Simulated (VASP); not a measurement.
# NiAsRh (P4/nmm) in VASP: a series of runs

Runs on NiAsRh. Level: PBEsol. Tasks: single point.

Everything below comes from runs of VASP 6.6.1. Logs are shortened: lines on timing, memory, paths and dates and some standing lists are left out, and cuts for length are marked.

### 1 The cell of the first run

The structure is tetragonal, space group P4/nmm (No. 129). The conventional cell has a = 3.599 Å, b = 3.599 Å, c = 6.143 Å, α = 90.00°, β = 90.00°, γ = 90.00°. Ni (site symmetry -4m2) has 4 As at 2.37 Å and 4 Ni at 2.55 Å and 4 Rh at 2.86 Å within 3.1 Å. As (site symmetry 4mm) has 4 Ni at 2.37 Å and 5 Rh at 2.37 to 2.63 Å within 3.1 Å. Rh (site symmetry 4mm) has 5 As at 2.37 to 2.63 Å and 4 Ni at 2.86 Å and 4 Rh at 3.06 Å within 3.1 Å.

### 2 Single point, PBEsol (13.26 Å³/atom)

Contents of INCAR:

```
SYSTEM = NiAsRh
PREC = Accurate
ENCUT = 520
EDIFF = 1E-7
ISMEAR = 0
SIGMA = 0.1
LREAL = .FALSE.
LASPH = .TRUE.
NELM = 80
ALGO = Fast
ISIF = 2
LWAVE = .FALSE.
LCHARG = .FALSE.
GGA = PS
NBANDS = 39
```

Contents of KPOINTS:

```
Automatic mesh
0
G
  10 10 6
  0 0 0
```

Contents of POSCAR:

```
NiAsRh
1.0
    3.5993631268      0.0000000000      0.0000000000
    0.0000000000      3.5993631268      0.0000000000
    0.0000000000      0.0000000000      6.1426118921
Ni As Rh
2 2 2
Direct
    0.0000000000      0.0000000000      0.0000000000
    0.5000000000      0.5000000000      0.0000000000
    0.0000000000      0.5000000000      0.2512804526
    0.5000000000      0.0000000000      0.7487195474
    0.0000000000      0.5000000000      0.6378590699
    0.5000000000      0.0000000000      0.3621409301
```

Potentials or basis: VASP PAW PBE potentials, release 64 (Ni, As, Rh_pv).

Started as:

```
cat potpaw_PBE.64/Ni/POTCAR potpaw_PBE.64/As/POTCAR potpaw_PBE.64/Rh_pv/POTCAR > POTCAR
mpirun -np 1 vasp_std > vasp.out
```

OUTCAR:

```text
SYSTEM = NiAsRh
   PREC = Accurate
   ENCUT = 520
   EDIFF = 1E-7
   ISMEAR = 0
   LREAL = .FALSE.
   LASPH = .TRUE.
   NELM = 80
   ISIF = 2
   GGA = PS

 ion  position               nearest neighbor table
   1  0.000  0.000  0.000-   3 2.37   4 2.37   3 2.37   4 2.37   2 2.55   2 2.55   2 2.55   2 2.55
                             5 2.86   6 2.86   6 2.86   5 2.86
   2  0.500  0.500  0.000-   3 2.37   4 2.37   4 2.37   3 2.37   1 2.55   1 2.55   1 2.55   1 2.55
                             5 2.86   6 2.86   5 2.86   6 2.86
   3  0.000  0.500  0.251-   1 2.37   2 2.37   1 2.37   2 2.37   5 2.37   6 2.63   6 2.63   6 2.63
                             6 2.63
   4  0.500  0.000  0.749-   1 2.37   2 2.37   2 2.37   1 2.37   6 2.37   5 2.63   5 2.63   5 2.63
                             5 2.63
   5  0.000  0.500  0.638-   3 2.37   4 2.63   4 2.63   4 2.63   4 2.63   1 2.86   2 2.86   2 2.86
                             1 2.86   6 3.06   6 3.06   6 3.06   6 3.06
   6  0.500  0.000  0.362-   4 2.37   3 2.63   3 2.63   3 2.63   3 2.63   1 2.86   1 2.86   2 2.86
                             2 2.86   5 3.06   5 3.06   5 3.06   5 3.06

  LATTYP: Found a simple tetragonal cell.
 ALAT       =     3.5993631268
 C/A-ratio  =     1.7065829914

  Lattice vectors:

 A1 = (   3.5993631268,   0.0000000000,   0.0000000000)
 A2 = (   0.0000000000,   3.5993631268,   0.0000000000)
 A3 = (   0.0000000000,   0.0000000000,   6.1426118921)

Analysis of symmetry for initial positions (statically):
=====================================================================
 Subroutine PRICEL returns:
 Original cell was already a primitive cell.

 Routine SETGRP: Setting up the symmetry group for a
 simple tetragonal supercell.

 Subroutine GETGRP returns: Found 16 space group operations
 (whereof  8 operations were pure point group operations)
 out of a pool of 16 trial point group operations.

The static configuration has the point symmetry D_2d.
 The point group associated with its full space group is D_4h.

Analysis of symmetry for dynamics (positions and initial velocities):
=====================================================================
 Subroutine PRICEL returns:
 Original cell was already a primitive cell.

 Routine SETGRP: Setting up the symmetry group for a
 simple tetragonal supercell.

 Subroutine GETGRP returns: Found 16 space group operations
 (whereof  8 operations were pure point group operations)
 out of a pool of 16 trial point group operations.

The dynamic configuration has the point symmetry D_2d.
 The point group associated with its full space group is D_4h.

 Subroutine INISYM returns: Found 16 space group operations
 (whereof  8 operations are pure point group operations),
 and found     1 'primitive' translations

----------------------------------------------------------------------------------------

                                     Primitive cell

  volume of cell :      79.5801

  direct lattice vectors                    reciprocal lattice vectors
     3.599363127  0.000000000  0.000000000     0.277826928  0.000000000  0.000000000
     0.000000000  3.599363127  0.000000000     0.000000000  0.277826928  0.000000000
     0.000000000  0.000000000  6.142611892     0.000000000  0.000000000  0.162797197

  length of vectors
     3.599363127  3.599363127  6.142611892     0.277826928  0.277826928  0.162797197

  position of ions in fractional coordinates (direct lattice)
     0.000000000  0.000000000  0.000000000
     0.500000000  0.500000000  0.000000000
     0.000000000  0.500000000  0.251280453
     0.500000000  0.000000000  0.748719547
     0.000000000  0.500000000  0.637859070
     0.500000000  0.000000000  0.362140930

  ion indices of the primitive-cell ions
   primitive index   ion index
                 1           1
                 2           2
                 3           3
                 4           4
                 5           5
                 6           6

----------------------------------------------------------------------------------------

 KPOINTS: Automatic mesh

Automatic generation of k-mesh.
 Grid dimensions read from file:
 generate k-points for:   10   10    6

 Generating k-lattice:

  Cartesian coordinates                     Fractional coordinates (reciprocal lattice)
     0.027782693  0.000000000  0.000000000     0.100000000  0.000000000  0.000000000
     0.000000000  0.027782693  0.000000000     0.000000000  0.100000000  0.000000000
     0.000000000  0.000000000  0.027132866     0.000000000  0.000000000  0.166666667

  Length of vectors
     0.027782693  0.027782693  0.027132866

  Shift w.r.t. Gamma in fractional coordinates (k-lattice)
     0.000000000  0.000000000  0.000000000

 Subroutine IBZKPT returns following result:
 ===========================================

 Found     84 irreducible k-points:

 Following reciprocal coordinates:
            Coordinates               Weight
  0.000000  0.000000  0.000000      1.000000
  0.100000  0.000000  0.000000      4.000000
  0.200000  0.000000  0.000000      4.000000
  0.300000  0.000000  0.000000      4.000000
  0.400000  0.000000  0.000000      4.000000
  0.500000  0.000000  0.000000      2.000000
[... 16 lines left out ...]
  0.100000  0.000000  0.166667      8.000000
  0.200000  0.000000  0.166667      8.000000
 [... further k-points ...]
   k-points           NKPTS =     84   k-points in BZ     NKDIM =     84   number of bands    NBANDS=     39
   number of dos      NEDOS =    301   number of ions     NIONS =      6
   total plane-waves  NPLWV =  37632
   dimension x,y,z NGX =    28 NGY =   28 NGZ =   48
   dimension x,y,z NGXF=    56 NGYF=   56 NGZF=   96
   ions per type =               2   2   2
   NGX,Y,Z   is equivalent  to a cutoff of  12.93, 12.93, 12.99 a.u.
   NGXF,Y,Z  is equivalent  to a cutoff of  25.87, 25.87, 25.98 a.u.
 SYSTEM =  NiAsRh
   PREC   = accura    normal or accurate (medium, high low for compatibility)
   ISTART =      0    job   : 0-new  1-cont  2-samecut
   ICHARG =      2    charge: 1-file 2-atom 10-const
   ISPIN  =      1    spin polarized calculation?
   LNONCOLLINEAR =      F non collinear calculations
   LSORBIT =      F    spin-orbit coupling
   LASPH  =      T    aspherical Exc in radial PAW
   ENCUT  =  520.0 eV  38.22 Ry    6.18 a.u.   6.69  6.69 11.42*2*pi/ulx,y,z
   NELM   =     80;   NELMIN=  2; NELMDL= -5     # of ELM steps
   EDIFF  = 0.1E-06   stopping-criterion for ELM
   LREAL  =      F    real-space projection
   EDIFFG = 0.1E-05   stopping-criterion for IOM
   NSW    =      0    number of steps for IOM
   IBRION =     -1    ionic relax: 0-MD 1-quasi-New 2-CG
   NFREE  =      0    steps in history (QN), initial steepest desc. (CG)
   ISIF   =      2    stress and relaxation
   ISYM   =      2    0-nonsym 1-usesym 2-fastsym
   POTIM  = 0.5000    time-step for ionic-motion
   TEBEG  =    0.0;   TEEND  =   0.0 temperature during run
   PSTRESS=    0.0 pullay stress
   NELECT =      60.0000    total number of electrons
   NUPDOWN=      -1.0000    fix difference up-down
   EMIN   =  10.00;   EMAX   =-10.00  energy-range for DOS
   EFERMI =   0.00;   METHOD = LEGACY
   ISMEAR =     0;   SIGMA  =   0.10  broadening in eV -4-tet -1-fermi 0-gaus
   EFERMI_NEDOS =   21; number of points for ismear=-14 and -15
   IALGO  =     68    algorithm
   IMIX   =      4    mixing-type and parameters
     AMIX     =   0.40;   BMIX     =  1.00
     AMIX_MAG =   1.60;   BMIX_MAG =  1.00
  volume/ion in A,a.u.               =      13.26        89.51
  Fermi-wavevector in a.u.,A,eV,Ry     =   1.490014  2.815719 30.206876  2.220143
  Thomas-Fermi vector in A             =   2.602850
   LORBIT       =      0    0 simple, 1 ext, 2 COOP (PROOUT), +10 PAW based schemes
   GGA     = PS    functional components
   LHFCALC =     F    Hartree Fock is set to
   AEXX    =    0.0000 exact exchange contribution
   IVDW    =     0    specifies the selected vdW correction
   LEPSILON=     F    determine dielectric tensor
   LRPA    =     F    only Hartree local field effects (RPA)
 non-spin polarized calculation
 RMM-DIIS sequential band-by-band and
 Gauss-broadening in eV      SIGMA  =   0.10
  energy-cutoff  :      520.00
  volume of cell :       79.58
 maximum number of plane-waves:      2175
 NGX is ok and might be reduce to    28
   NGX = 13   NGY = 13   NGZ = 23

 number of electron      60.0000056 magnetization

 Free energy of the ion-electron system (eV)
  ---------------------------------------------------
  ext. energy  EPLUGINS =         0.00000000
  ---------------------------------------------------
  free energy    TOTEN  =       -41.37843602 eV

  energy without entropy =      -41.37529632  energy(sigma->0) =      -41.37686617

 E-fermi :  10.1251     XC(G=0): -13.0287

 val. band max:       10.1041405711   @ k =   0.1000   0.0000   0.1667
 cond. band min:      10.1350428386   @ k =   0.2000   0.1000   0.5000
 fundamental gap:      0.0309022676
 Fermi energy:        10.1251073870

 k-point     1 :       0.0000    0.0000    0.0000
  band No.  band energies     occupation
      1     -36.2660      2.00000
      2     -36.2177      2.00000
      3     -36.0536      2.00000
      4     -36.0536      2.00000
      5     -35.9920      2.00000
      6     -35.9920      2.00000
[... 31 lines left out ...]
     38      16.8072      0.00000
     39      16.8074      0.00000

 k-point     2 :       0.1000    0.0000    0.0000
  band No.  band energies     occupation
      1     -36.2652      2.00000
      2     -36.2197      2.00000
      3     -36.0527      2.00000
      4     -36.0519      2.00000
      5     -35.9945      2.00000
      6     -35.9933      2.00000
[... 913 lines left out ...]
     38      17.0429      0.00000
     39      17.3021      0.00000

 k-point    24 :       0.2000    0.0000    0.1667
  band No.  band energies     occupation
      1     -36.2630      2.00000
      2     -36.2252      2.00000
      3     -36.0502      2.00000
      4     -36.0470      2.00000
      5     -36.0016      2.00000
      6     -35.9971      2.00000
[... 31 lines left out ...]
     38      17.5668      0.00000
     39      17.5810      0.00000

 [... further k-points ...]

------------------------ aborting loop because EDIFF is reached ----------------------------------------

  FORCE on cell =-STRESS in cart. coord.  units (eV):
  Direction    XX          YY          ZZ          XY          YZ          ZX
  --------------------------------------------------------------------------------------
  -------------------------------------------------------------------------------------
  Total       -2.7669638     -2.7669638     -2.6438270      0.0000000      0.0000000      0.0000000
  in kB      -55.7069862    -55.7069862    -53.2278851      0.0000000      0.0000000      0.0000000
  external PRESSURE =     -54.8806192 kB  Pullay stress =       0.0000000 kB

 VOLUME and BASIS-vectors are now :
 -----------------------------------------------------------------------------
  energy-cutoff  :      520.00
  volume of cell :       79.58
      direct lattice vectors                 reciprocal lattice vectors
     3.599363127  0.000000000  0.000000000     0.277826928  0.000000000  0.000000000
     0.000000000  3.599363127  0.000000000     0.000000000  0.277826928  0.000000000
     0.000000000  0.000000000  6.142611892     0.000000000  0.000000000  0.162797197

 POSITION                                       TOTAL-FORCE (eV/Angst)
 -----------------------------------------------------------------------------------
      0.00000      0.00000      0.00000         0.000000      0.000000      0.000000
      1.79968      1.79968      0.00000        -0.000000      0.000000      0.000000
      0.00000      1.79968      1.54352         0.000000      0.000000      0.023746
      1.79968      0.00000      4.59909         0.000000     -0.000000     -0.023746
      0.00000      1.79968      3.91812        -0.000000     -0.000000      0.018483
      1.79968      0.00000      2.22449         0.000000      0.000000     -0.018483
 -----------------------------------------------------------------------------------
    total drift:                                0.000000      0.000000     -0.000000

  FREE ENERGIE OF THE ION-ELECTRON SYSTEM (eV)
  ---------------------------------------------------
  free  energy   TOTEN  =       -41.3784360161 eV

  energy  without entropy=      -41.3752963180  energy(sigma->0) =      -41.37686617
```

It took 2.7 min on 1 thread of AMD EPYC 9R45 (Zen 5), shared host; peak memory 0.33 GiB.

What came out:

```
Free energy            : -41.3784 eV
Pressure               : -5.5 GPa
Largest force          : 0.024 eV/Å
Band gap on the k mesh : zero (bands 30 and 31 overlap by 1.41 eV)
```

Forces on the atoms (eV/Å):
```
Ni   0.000  0.000  0.000
Ni   0.000  0.000  0.000
As   0.000  0.000  0.024
As   0.000  0.000 -0.024
Rh   0.000  0.000  0.018
Rh   0.000  0.000 -0.018
```

Stress tensor (GPa, compression positive):
```
-5.57  0.00  0.00
 0.00 -5.57  0.00
 0.00  0.00 -5.32
```

Caveat: the cell stands under tension; the PAW data sets were made with another functional, which shifts forces and pressure a little.

### 3 Single point, PBEsol (13.65 Å³/atom)

This run uses another cell than the first one, of 13.65 Å³/atom.

Contents of INCAR:

```
PREC = Accurate ; ENCUT = 520
EDIFF = 1E-6 ; ISMEAR = 0
SIGMA = 0.1 ; LREAL = False
LASPH = True ; NELM = 60
ALGO = Fast ; ISIF = 2
LWAVE = False ; LCHARG = True
GGA = PS ; LELF = True
LVHAR = True ; NBANDS = 39
```

Contents of KPOINTS:

```
regular mesh
0
Gamma
  10 10 6
```

Contents of POSCAR:

```
NiAsRh
1.0
    3.6407760659      0.0000000000      0.0000000000
    0.0000000000      3.6407760659      0.0000000000
    0.0000000000      0.0000000000      6.1785292680
Ni As Rh
2 2 2
Direct
    0.0000000000      0.0000000000      0.0000000000
    0.5000000000      0.5000000000      0.0000000000
    0.0000000000      0.5000000000      0.2508457579
    0.5000000000      0.0000000000      0.7491542421
    0.0000000000      0.5000000000      0.6372743711
    0.5000000000      0.0000000000      0.3627256289
```

Potentials or basis: VASP PAW PBE potentials, release 64 (Ni, As, Rh_pv).

Started as:

```
cat potpaw_PBE.64/Ni/POTCAR potpaw_PBE.64/As/POTCAR potpaw_PBE.64/Rh_pv/POTCAR > POTCAR
mpirun -np 1 vasp_std > vasp.out
```

OUTCAR:

```text
PREC = Accurate
   ENCUT = 520
   EDIFF = 1E-6
   ISMEAR = 0
   LREAL = False
   LASPH = True
   NELM = 60
   ISIF = 2
   GGA = PS

 ion  position               nearest neighbor table
   1  0.000  0.000  0.000-   3 2.39   4 2.39   3 2.39   4 2.39   2 2.57   2 2.57   2 2.57   2 2.57
                             5 2.89   6 2.89   6 2.89   5 2.89
   2  0.500  0.500  0.000-   3 2.39   4 2.39   4 2.39   3 2.39   1 2.57   1 2.57   1 2.57   1 2.57
                             5 2.89   6 2.89   5 2.89   6 2.89
   3  0.000  0.500  0.251-   5 2.39   2 2.39   1 2.39   1 2.39   2 2.39   6 2.67   6 2.67   6 2.67
                             6 2.67
[... 1226 lines left out ...]
  Total       -5.3473363     -5.3473363     -5.2328651      0.0000000     -0.0000000      0.0000000
  in kB     -104.6104419   -104.6104419   -102.3710308      0.0000000     -0.0000000      0.0000000
  external PRESSURE =    -103.8639715 kB  Pullay stress =       0.0000000 kB

 VOLUME and BASIS-vectors are now :
 -----------------------------------------------------------------------------
  energy-cutoff  :      520.00
  volume of cell :       81.90
      direct lattice vectors                 reciprocal lattice vectors
     3.640776066  0.000000000  0.000000000     0.274666714  0.000000000  0.000000000
     0.000000000  3.640776066  0.000000000     0.000000000  0.274666714  0.000000000
     0.000000000  0.000000000  6.178529268     0.000000000  0.000000000  0.161850815

 POSITION                                       TOTAL-FORCE (eV/Angst)
 -----------------------------------------------------------------------------------
      0.00000      0.00000      0.00000         0.000000      0.000000      0.000000
      1.82039      1.82039      0.00000         0.000000     -0.000000      0.000000
      0.00000      1.82039      1.54986         0.000000      0.000000      0.026648
      1.82039      0.00000      4.62867         0.000000      0.000000     -0.026648
      0.00000      1.82039      3.93742         0.000000      0.000000      0.020894
      1.82039      0.00000      2.24111        -0.000000      0.000000     -0.020894
 -----------------------------------------------------------------------------------
    total drift:                                0.000000      0.000000      0.000000

  FREE ENERGIE OF THE ION-ELECTRON SYSTEM (eV)
  ---------------------------------------------------
  free  energy   TOTEN  =       -41.2616505832 eV

  energy  without entropy=      -41.2583182786  energy(sigma->0) =      -41.25998443
```

OSZICAR:

```text
N       E                     dE             d eps       ncg     rms          rms(c)
DAV:   1     0.602461212172E+03    0.60246E+03   -0.31029E+04  6944   0.180E+03
DAV:   2     0.257449780880E+01   -0.59989E+03   -0.57685E+03  6685   0.478E+02
DAV:   3    -0.426056515896E+02   -0.45180E+02   -0.42253E+02  7282   0.139E+02
DAV:   4    -0.440508819002E+02   -0.14452E+01   -0.14311E+01  7516   0.247E+01
DAV:   5    -0.440948896703E+02   -0.44008E-01   -0.43994E-01  8740   0.439E+00    0.220E+01
RMM:   6    -0.541445687224E+02   -0.10050E+02   -0.62230E+01  7973   0.580E+01    0.370E+01
RMM:   7    -0.419293818931E+02    0.12215E+02   -0.15208E+01  6570   0.335E+01    0.702E+00
RMM:   8    -0.412833229579E+02    0.64606E+00   -0.24097E+00  6585   0.109E+01    0.411E+00
RMM:   9    -0.412624224531E+02    0.20901E-01   -0.36858E-01  7049   0.423E+00    0.114E+00
RMM:  10    -0.412633702495E+02   -0.94780E-03   -0.12183E-01  7543   0.172E+00    0.705E-01
RMM:  11    -0.412627089364E+02    0.66131E-03   -0.28265E-02  7191   0.125E+00    0.462E-01
RMM:  12    -0.412614299048E+02    0.12790E-02   -0.13062E-02  7268   0.842E-01    0.103E-01
RMM:  13    -0.412619362028E+02   -0.50630E-03   -0.36065E-03  7871   0.464E-01    0.225E-01
RMM:  14    -0.412616027970E+02    0.33341E-03   -0.20915E-03  7516   0.285E-01    0.231E-02
RMM:  15    -0.412616451804E+02   -0.42383E-04   -0.55447E-04  7892   0.898E-02    0.149E-02
RMM:  16    -0.412616520136E+02   -0.68332E-05   -0.75697E-05  8159   0.491E-02    0.182E-02
RMM:  17    -0.412616503735E+02    0.16401E-05   -0.24470E-05  6863   0.221E-02    0.656E-03
RMM:  18    -0.412616505832E+02   -0.20975E-06   -0.30027E-06  5219   0.114E-02
   1 F= -.41261651E+02 E0= -.41259984E+02  d E =-.333230E-02
```

Wall time 2.5 min (1 thread of AMD EPYC 9R45 (Zen 5), shared host); peak memory 0.33 GiB.

What came out:

```
Free energy            : -41.2617 eV
Pressure               : -10.4 GPa
Largest force          : 0.027 eV/Å
Band gap on the k mesh : zero (bands 30 and 31 overlap by 1.41 eV)
```

Forces in eV/Å, atoms in the order of the input:
```
Ni   0.000  0.000  0.000
Ni   0.000  0.000  0.000
As   0.000  0.000  0.027
As   0.000  0.000 -0.027
Rh   0.000  0.000  0.021
Rh   0.000  0.000 -0.021
```

Stress tensor (GPa, compression positive):
```
-10.46   0.00   0.00
  0.00 -10.46   0.00
  0.00   0.00 -10.24
```

Levels at points of the mesh, in eV from the Fermi level:
```csv
k point,band 26,band 27,band 28,band 29,band 30,band 31,band 32,band 33,band 34,band 35
"(0.00, 0.00, 0.00)",-1.05,-1.05,-1.01,-0.95,-0.95,-0.43,1.97,2.46,2.46,3.61
"(0.50, 0.00, 0.00)",-1.33,-1.15,-1.15,-0.78,-0.78,0.53,0.53,3.07,3.07,4.88
"(0.50, 0.50, 0.00)",-1.57,-0.95,-0.95,-0.29,-0.29,0.73,0.73,1.20,1.20,2.34
"(0.00, 0.00, 0.50)",-1.31,-1.01,-0.85,-0.43,0.98,0.98,1.38,1.38,2.08,3.78
"(0.50, 0.00, 0.50)",-1.55,-0.96,-0.96,-0.81,-0.81,1.60,1.60,3.18,3.18,3.55
"(0.50, 0.50, 0.50)",-1.57,-0.94,-0.94,-0.67,-0.67,0.93,0.93,0.96,0.96,4.65
```

Caveat: the cell stands under tension; the PAW data sets were made with another functional, which shifts forces and pressure a little.

(Part 1 of 2 ends here.)

The gap in the log of VASP goes by the Fermi energy; the results here count the filled bands.